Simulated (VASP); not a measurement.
# SnBr2: band edges, masses and strain, part 5 of 11

The runs below take SnBr2 at its given cell and follow the band edges through several levels. The start is a computed cell from the Materials Project.

VASP 6.6.1, plane waves and PAW; the level of theory is named at each step.

So far, least gap on mesh and path (eV): step 3 (bands on a dense mesh, PBEsol) 1.75; step 5 (bands with spin-orbit coupling, PBEsol, spin-orbit coupling) 1.70.

### Step 7. Dielectric tensor, Born charges and zone-centre modes (continued)

Level of this step: PBEsol; plane waves and PAW (Sn_d, Br) (VASP).

Parts of OUTCAR (step 7):

```text
   k-points           NKPTS =     72   k-points in BZ     NKDIM =     72   number of bands    NBANDS=     20

   NELECT =      28.0000    total number of electrons

  Total       -0.2704644     -0.2704644     -0.0917799     -0.0000000      0.0000000      0.0000000
  in kB       -4.0686919     -4.0686919     -1.3806780     -0.0000000      0.0000000      0.0000000
  external PRESSURE =      -3.1726873 kB  Pullay stress =       0.0000000 kB

 POSITION                                       TOTAL-FORCE (eV/Angst)
 -----------------------------------------------------------------------------------
      0.00000      0.00000      3.27995        -0.000000      0.000000      0.000000
      2.16490      1.24991      1.64332        -0.000000     -0.000000     -0.000041
     -0.00000      2.49982      4.91658         0.000000      0.000000      0.000041
 -----------------------------------------------------------------------------------
    total drift:                               -0.000000     -0.000000      0.000000

 MACROSCOPIC STATIC DIELECTRIC TENSOR (including local field effects in DFT)
 ------------------------------------------------------
           5.692811     0.000000     0.000000
           0.000000     5.692811    -0.000000
           0.000000    -0.000000     3.665696
 ------------------------------------------------------

 PIEZOELECTRIC TENSOR (including local field effects)  for field in x, y, z        (C/m^2)
          XX          YY          ZZ          XY          YZ          ZX
  --------------------------------------------------------------------------------
  x     0.00000     0.00000     0.00000     0.00000     0.00000     0.00000
  y     0.00000     0.00000     0.00000     0.00000     0.00000     0.00000
  z     0.00000     0.00000     0.00000     0.00000     0.00000     0.00000

 BORN EFFECTIVE CHARGES (including local field effects) (in |e|, cummulative output)
 ---------------------------------------------------------------------------------
 ion    1
    1     4.27981     0.00000     0.00000
    2     0.00000     4.27981     0.00000
    3     0.00000    -0.00000     1.46957
 ion    2
    1    -2.13991     0.00000     0.00000
    2     0.00000    -2.13991     0.00000
    3     0.00000     0.00000    -0.73478
 ion    3
    1    -2.13991     0.00000     0.00000
    2     0.00000    -2.13991     0.00000
    3     0.00000    -0.00000    -0.73478

 Eigenvectors and eigenvalues of the dynamical matrix
 ----------------------------------------------------

   1 f  =    4.401791 THz    27.657270 2PiTHz  146.827951 cm-1    18.204338 meV
             X         Y         Z           dx          dy          dz
      0.000000  0.000000  3.279952     0.000000    0.000000   -0.753136
      2.164905  1.249908  1.643321     0.000000    0.000000    0.465181
     -0.000000  2.499817  4.916584    -0.000000   -0.000000    0.465181

   2 f  =    3.419832 THz    21.487437 2PiTHz  114.073313 cm-1    14.143282 meV
             X         Y         Z           dx          dy          dz
      0.000000  0.000000  3.279952     0.000000    0.000000    0.000000
      2.164905  1.249908  1.643321     0.000000    0.000000    0.707107
     -0.000000  2.499817  4.916584    -0.000000   -0.000000   -0.707107

   3 f  =    2.874703 THz    18.062294 2PiTHz   95.889783 cm-1    11.888813 meV
             X         Y         Z           dx          dy          dz
      0.000000  0.000000  3.279952     0.000000   -0.000000   -0.000000
      2.164905  1.249908  1.643321    -0.707107    0.000001    0.000000
     -0.000000  2.499817  4.916584     0.707107   -0.000001    0.000000

   4 f  =    2.874703 THz    18.062294 2PiTHz   95.889783 cm-1    11.888813 meV
             X         Y         Z           dx          dy          dz
      0.000000  0.000000  3.279952    -0.000000    0.000000   -0.000000
      2.164905  1.249908  1.643321     0.000001    0.707107   -0.000000
     -0.000000  2.499817  4.916584    -0.000001   -0.707107    0.000000

   5 f  =    1.789020 THz    11.240747 2PiTHz   59.675297 cm-1     7.398791 meV
             X         Y         Z           dx          dy          dz
      0.000000  0.000000  3.279952    -0.768216   -0.000000   -0.000000
      2.164905  1.249908  1.643321     0.452683    0.000000    0.000000
     -0.000000  2.499817  4.916584     0.452683    0.000000   -0.000000

   6 f  =    1.789020 THz    11.240747 2PiTHz   59.675297 cm-1     7.398791 meV
             X         Y         Z           dx          dy          dz
      0.000000  0.000000  3.279952    -0.000000    0.768216   -0.000000
      2.164905  1.249908  1.643321     0.000000   -0.452683   -0.000000
     -0.000000  2.499817  4.916584     0.000000   -0.452683   -0.000000

   7 f/i=    0.029195 THz     0.183441 2PiTHz    0.973856 cm-1     0.120743 meV
             X         Y         Z           dx          dy          dz
      0.000000  0.000000  3.279952    -0.000000    0.000000    0.657865
      2.164905  1.249908  1.643321    -0.000000    0.000000    0.532547
     -0.000000  2.499817  4.916584    -0.000000    0.000000    0.532547

   8 f/i=    0.029704 THz     0.186634 2PiTHz    0.990810 cm-1     0.122845 meV
             X         Y         Z           dx          dy          dz
      0.000000  0.000000  3.279952    -0.000157    0.640190   -0.000000
      2.164905  1.249908  1.643321    -0.000133    0.543211   -0.000000
     -0.000000  2.499817  4.916584    -0.000133    0.543211   -0.000000

   9 f/i=    0.029704 THz     0.186634 2PiTHz    0.990810 cm-1     0.122845 meV
             X         Y         Z           dx          dy          dz
      0.000000  0.000000  3.279952    -0.640190   -0.000157   -0.000000
      2.164905  1.249908  1.643321    -0.543211   -0.000133   -0.000000
     -0.000000  2.499817  4.916584    -0.543211   -0.000133   -0.000000

 MACROSCOPIC STATIC DIELECTRIC TENSOR IONIC CONTRIBUTION
 ------------------------------------------------------
          34.665000     0.000000     0.000000
           0.000000    34.665000    -0.000000
           0.000000    -0.000000     0.681174
 ------------------------------------------------------

 ELASTIC MODULI CONTR FROM IONIC RELAXATION (kBar)
 Direction    XX          YY          ZZ          XY          YZ          ZX
 --------------------------------------------------------------------------------
 XX        -256.0053   -128.0338   -228.1060      0.0000    118.1925     -0.0000
 YY        -128.0338   -256.0053   -228.1059      0.0000   -118.1925     -0.0000
 ZZ        -228.1060   -228.1059   -270.9741      0.0000     -0.0000     -0.0000
 XY           0.0000      0.0000      0.0000    -63.9857     -0.0000    109.2011
 YZ         118.1925   -118.1925     -0.0000     -0.0000   -218.3218      0.0000
 ZX          -0.0000     -0.0000     -0.0000    109.2011      0.0000   -186.3679
 --------------------------------------------------------------------------------

 PIEZOELECTRIC TENSOR IONIC CONTR  for field in x, y, z        (C/m^2)
          XX          YY          ZZ          XY          YZ          ZX
  --------------------------------------------------------------------------------
  x    -0.00000     0.00000     0.00000     0.00000     0.00000    -0.00000
  y    -0.00000     0.00000     0.00000    -0.00000     0.00000     0.00000
  z    -0.00000    -0.00000    -0.00000    -0.00000    -0.00000     0.00000

[... 8 parts as in an earlier step ...]

[... 2 further parts left out ...]
```

Energies printed during the response cycles are not total energies of the cell. The dielectric response converges more slowly with the mesh than energies do, so tensor and charges may still move on a finer one.

This step gave:

| Property | Result |
| --- | --- |
| bands | 20 |
| irreducible k-points | 72 |
| pressure of the cell | -0.3173 GPa |
| largest force of the cell | 4.07e-5 eV/Å |
| Fermi energy | 1.403 eV |
| valence top at k | 0.3, 0.3, 0.5 |
| gap on the k-mesh | 1.786 eV |

Electronic dielectric tensor with local fields:

```
5.69 0.00 0.00
0.00 5.69 0.00
0.00 0.00 3.67
```

Ionic part of the static dielectric tensor:

```
34.66  0.00  0.00
 0.00 34.66  0.00
 0.00  0.00  0.68
```

Born effective charge (e), principal values of the symmetric part by kind of site:

```csv
atom,atoms with these values,low,middle,high,mean
Sn1,1,1.47,4.28,4.28,3.34
Br2,2,-2.14,-2.14,-0.73,-1.67
```

In full for Br2:

```
-2.14  0.00  0.00
 0.00 -2.14  0.00
 0.00  0.00 -0.73
```

Infrared lines, with heights relative to the strongest:

```
position (cm⁻¹)  lines merged  squared mode dipole, relative
             60             2                            100
             96             2                            0.0
            114             1                            0.0
            147             1                            5.9
```

Transverse limit, no LO-TO splitting. The modes at Γ (shares of kinetic energy by element, %):

```
mode  frequency (cm⁻¹)  symmetry      IR  Sn %  Br %
   1              -1.0  acoustic  7.4e-5    41    59
   2              -1.0  acoustic  7.4e-5    41    59
   3              -1.0  acoustic  1.4e-6    43    57
   4              59.7        Eu    0.27    59    41
   5              59.7        Eu    0.27    59    41
   6              95.9        Eg       0     0   100
   7              95.9        Eg       0     0   100
   8             114.1       A1g       0     0   100
   9             146.8       A2u   0.032    57    43
```

Displacements in mode 4 (59.7 cm⁻¹), the largest set to 1:
```
Sn1  0.00  1.00  0.00
Br2  0.00 -0.72  0.00
Br3  0.00 -0.72  0.00
```

Displacements in mode 8 (114.1 cm⁻¹), the largest set to 1:
```
Sn1  0.00  0.00  0.00
Br2  0.00  0.00  1.00
Br3  0.00  0.00 -1.00
```

### Step 8. Bands on the mesh of the strain series

The unstrained gap is taken on the mesh of the strained cells, so that mesh errors cancel.

INCAR

```
SYSTEM = SnBr2
PREC = Accurate
ENCUT = 400
EDIFF = 1E-06
NELM = 100
ISMEAR = 0
SIGMA = 0.02
LREAL = .FALSE.
ALGO = Normal
GGA = PS
NBANDS = 27
LORBIT = 11
LWAVE = .FALSE.
LCHARG = .FALSE.
KPAR = 4
ISIF = 2
```

POSCAR

```
SnBr2
1.0
    4.3298098040      0.0000000000      0.0000000000
   -2.1649049020      3.7497252830      0.0000000000
    0.0000000000      0.0000000000      6.5599050000
Sn Br
1 2
Direct
    0.0000000000      0.0000000000      0.5000000000
    0.6666666670      0.3333333330      0.2505099440
    0.3333333330      0.6666666670      0.7494900560
```

KPOINTS

```
Automatic mesh
0
Gamma
8 8 4
0 0 0
```

KPOINTS_OPT

```
Line mode
16
Line-mode
Reciprocal
  0.00000000   0.00000000   0.00000000 GAMMA
  0.50000000   0.00000000   0.00000000 M

  0.50000000   0.00000000   0.00000000 M
  0.33333333   0.33333333   0.00000000 K

  0.33333333   0.33333333   0.00000000 K
  0.00000000   0.00000000   0.00000000 GAMMA

  0.00000000   0.00000000   0.00000000 GAMMA
  0.00000000   0.00000000   0.50000000 A

  0.00000000   0.00000000   0.50000000 A
  0.50000000   0.00000000   0.50000000 L

  0.50000000   0.00000000   0.50000000 L
  0.33333333   0.33333333   0.50000000 H

  0.33333333   0.33333333   0.50000000 H
  0.00000000   0.00000000   0.50000000 A

  0.50000000   0.00000000   0.50000000 L
  0.50000000   0.00000000   0.00000000 M

  0.33333333   0.33333333   0.00000000 K
  0.33333333   0.33333333   0.50000000 H
```

PAW data sets: Sn_d and Br (PBE family, release 64).

Run with:

```
$ mpirun -np 4 vasp_std
```

Log:

```text
[... set-up lines as in an earlier step ...]
 entering main loop
       N       E                     dE             d eps       ncg     rms          rms(c)
DAV:   1     0.224282345221E+03    0.22428E+03   -0.10831E+04  1946   0.933E+02
DAV:   2     0.204060059926E+02   -0.20388E+03   -0.18916E+03  2022   0.284E+02
DAV:   3    -0.939533894791E+01   -0.29801E+02   -0.29358E+02  2322   0.992E+01
DAV:   4    -0.103958865414E+02   -0.10005E+01   -0.99927E+00  2318   0.208E+01
DAV:   5    -0.104165616248E+02   -0.20675E-01   -0.20673E-01  2523   0.306E+00    0.470E+00
DAV:   6    -0.101530335769E+02    0.26353E+00   -0.54191E-01  2703   0.370E+00    0.266E+00
DAV:   7    -0.101442574339E+02    0.87761E-02   -0.16121E-01  2133   0.152E+00    0.993E-01
DAV:   8    -0.101456561437E+02   -0.13987E-02   -0.19582E-02  2237   0.915E-01    0.136E-01
DAV:   9    -0.101456634890E+02   -0.73453E-05   -0.23806E-03  2364   0.285E-01    0.784E-02
DAV:  10    -0.101457833614E+02   -0.11987E-03   -0.26714E-04  2124   0.789E-02    0.402E-02
DAV:  11    -0.101458247699E+02   -0.41408E-04   -0.84542E-05  2194   0.502E-02    0.105E-02
DAV:  12    -0.101458244892E+02    0.28066E-06   -0.87170E-06  2343   0.165E-02
   1 F= -.10145824E+02 E0= -.10145824E+02  d E =-.129461E-16
 Start KPOINTS_OPT (optional k-point list driver)
k-point batch [1-35\144]
       N       E                     dE             ncg
DAV:   1    -0.119331450996E+04   -0.20706E+05     1923
DAV:   2    -0.825422897492E+04   -0.70609E+04     1997
DAV:   3    -0.929357569219E+04   -0.10393E+04     2314
DAV:   4    -0.932937515737E+04   -0.35799E+02     2280
DAV:   5    -0.933010339098E+04   -0.72823E+00     2661
DAV:   6    -0.933012343094E+04   -0.20040E-01     2332
DAV:   7    -0.933012482084E+04   -0.13899E-02     2951
DAV:   8    -0.933012482752E+04   -0.66786E-05     1975
DAV:   9    -0.933012482775E+04   -0.22628E-06     1832
[...]
k-point batch [141-144\144]
       N       E                     dE             ncg
DAV:   1     0.210253692891E+05   -0.32298E+04      230
DAV:   2     0.202133253063E+05   -0.81204E+03      235
DAV:   3     0.200953128201E+05   -0.11801E+03      258
DAV:   4     0.200914603064E+05   -0.38525E+01      272
DAV:   5     0.200913808947E+05   -0.79412E-01      280
DAV:   6     0.200913780678E+05   -0.28269E-02      280
DAV:   7     0.200913778734E+05   -0.19443E-03      328
DAV:   8     0.200913778728E+05   -0.60385E-06      248
```

It took 22 s on 4 MPI ranks of Intel Xeon 6975P-C (Granite Rapids), shared host; peak memory 0.97 GiB; 84 s of CPU time.

From OUTCAR (step 8):

```text
   k-points           NKPTS =     35   k-points in BZ     NKDIM =     35   number of bands    NBANDS=     27

   NELECT =      28.0000    total number of electrons

 E-fermi :   1.3039

 k-point     2 :       0.1250    0.0000    0.0000
  band No.  band energies     occupation
    ...
     10      -0.8943      2.00000
     11      -0.8114      2.00000
     12      -0.4074      2.00000
     13      -0.1446      2.00000
     14       0.6457      2.00000
     15       3.6263      0.00000
     16       4.4401      0.00000
     17       4.8629      0.00000
     18       8.3578      0.00000
     19       8.6360      0.00000
    ...

  Total       -0.2703409     -0.2703409     -0.0909927      0.0000000      0.0000000      0.0000000
  in kB       -4.0668343     -4.0668343     -1.3688353      0.0000000      0.0000000      0.0000000
  external PRESSURE =      -3.1675013 kB  Pullay stress =       0.0000000 kB

 POSITION                                       TOTAL-FORCE (eV/Angst)
 -----------------------------------------------------------------------------------
      0.00000      0.00000      3.27995        -0.000000      0.000000      0.000000
      2.16490      1.24991      1.64332         0.000000      0.000000      0.000574
     -0.00000      2.49982      4.91658        -0.000000     -0.000000     -0.000574
 -----------------------------------------------------------------------------------
    total drift:                               -0.000000     -0.000000      0.000000

  FREE ENERGIE OF THE ION-ELECTRON SYSTEM (eV)
  ---------------------------------------------------
  free  energy   TOTEN  =       -10.1458244892 eV

  energy  without entropy=      -10.1458244892  energy(sigma->0) =      -10.14582449

[... 10 parts as in an earlier step ...]

[... 6 further parts left out ...]
```

Numbers from this step:

```yaml
scf_cycles: 12
bands: 27
irreducible_k_points: 35
free_energy_toten: -10.15 eV
fermi_energy: 1.304 eV
pressure: -0.3168 GPa
least_gap_on_mesh_and_path: 1.752 eV
least_direct_gap_on_mesh_and_path: 2.056 eV
valence_top_at_k: 0.3333, 0.3333, 0.5
```

The electronic bands at the labelled points (eV, zero at the valence-band top; v1 is the highest filled band, c1 the lowest empty one):

| point | v4 | v3 | v2 | v1 | c1 | c2 | c3 | c4 |
| --- | --- | --- | --- | --- | --- | --- | --- | --- |
| Γ | -1.83 | -1.83 | -1.40 | -1.18 | 1.98 | 3.47 | 3.47 | 6.62 |
| 0.47 of the way | -2.46 | -1.63 | -1.50 | -0.29 | 2.58 | 3.46 | 3.81 | 6.47 |
| M | -2.82 | -1.90 | -1.67 | -0.50 | 2.71 | 4.02 | 4.67 | 5.58 |
| 0.47 of the way | -2.80 | -1.98 | -1.93 | -0.39 | 3.27 | 4.08 | 4.60 | 5.92 |
| K | -2.95 | -2.10 | -2.10 | -0.34 | 4.14 | 4.14 | 4.41 | 6.69 |
| 0.53 of the way | -2.08 | -2.03 | -1.50 | -0.22 | 3.08 | 3.17 | 3.99 | 6.56 |
| Γ | -1.83 | -1.83 | -1.40 | -1.18 | 1.98 | 3.47 | 3.47 | 6.62 |
| 0.47 of the way | -1.92 | -1.77 | -1.77 | -0.65 | 1.88 | 3.42 | 3.42 | 6.90 |
| A | -1.95 | -1.73 | -1.73 | -0.30 | 1.75 | 3.35 | 3.35 | 7.48 |
| 0.47 of the way | -2.18 | -2.02 | -1.76 | -0.35 | 2.70 | 3.79 | 3.84 | 6.56 |
| L | -2.39 | -1.87 | -1.81 | -0.65 | 2.93 | 4.17 | 4.27 | 6.19 |
| 0.47 of the way | -2.75 | -1.73 | -1.63 | -0.32 | 3.23 | 3.91 | 4.21 | 6.65 |
| H | -3.18 | -1.59 | -1.59 | 0.00 | 3.55 | 3.55 | 4.29 | 7.72 |
| 0.53 of the way | -2.27 | -1.86 | -1.80 | -0.27 | 2.94 | 3.63 | 4.04 | 6.60 |
| A | -1.95 | -1.73 | -1.73 | -0.30 | 1.75 | 3.35 | 3.35 | 7.48 |
| jump to L | -2.39 | -1.87 | -1.81 | -0.65 | 2.93 | 4.17 | 4.27 | 6.19 |
| 0.53 of the way | -2.67 | -1.76 | -1.76 | -0.62 | 2.82 | 4.13 | 4.43 | 5.84 |
| M | -2.82 | -1.90 | -1.67 | -0.50 | 2.71 | 4.02 | 4.67 | 5.58 |
| jump to K | -2.95 | -2.10 | -2.10 | -0.34 | 4.14 | 4.14 | 4.41 | 6.69 |
| 0.53 of the way | -3.08 | -1.80 | -1.80 | -0.15 | 3.81 | 3.81 | 4.35 | 7.06 |
| H | -3.18 | -1.59 | -1.59 | 0.00 | 3.55 | 3.55 | 4.29 | 7.72 |

Of the projections kept (Sn, Br), the largest for each band there; the rest of the weight can lie on other orbitals:

```csv
point,v4,v3,v2,v1,c1,c2,c3,c4
Γ,Br 0.97,Br 0.97,Br 0.95,Br 0.68,Sn 0.78,Sn 0.80,Sn 0.80,Br 0.55
M,Br 0.87,Br 0.96,Br 0.97,Br 0.67,Sn 0.66,Sn 0.68,Sn 0.53,Br 0.63
K,Br 0.81,Br 0.98,Br 0.98,Br 0.68,Sn 0.52,Sn 0.52,Sn 0.61,Br 0.77
Γ,Br 0.97,Br 0.97,Br 0.95,Br 0.68,Sn 0.78,Sn 0.80,Sn 0.80,Br 0.55
A,Br 0.91,Br 0.97,Br 0.97,Br 0.72,Sn 0.81,Sn 0.82,Sn 0.82,Br 0.61
L,Br 0.85,Br 0.97,Br 0.95,Br 0.67,Sn 0.54,Sn 0.64,Sn 0.65,Br 0.58
```

The value for the least gap on mesh and path stays at 1.75 eV, as in step 3 (changed since: k-mesh 8×8×4 and points per path segment 16).

(Continued in part 6 of 11.)

[Lines on the potential files, build, host, timing and source positions are cut from VASP's logs without a mark.]

[Logs are printed without paths, hosts, clocks, repeated set-up lines and the standing remarks that a program may print on its own settings, such as how far it seeks lower states.]

[Hosts, paths, dates, database ids (printed as entryN), source tags and the programs' standing remarks are cut or masked in the printed files.]

[In band tables of VASP the shares of atoms and orbitals are scaled to a sum of 1 inside the atoms' spheres.]
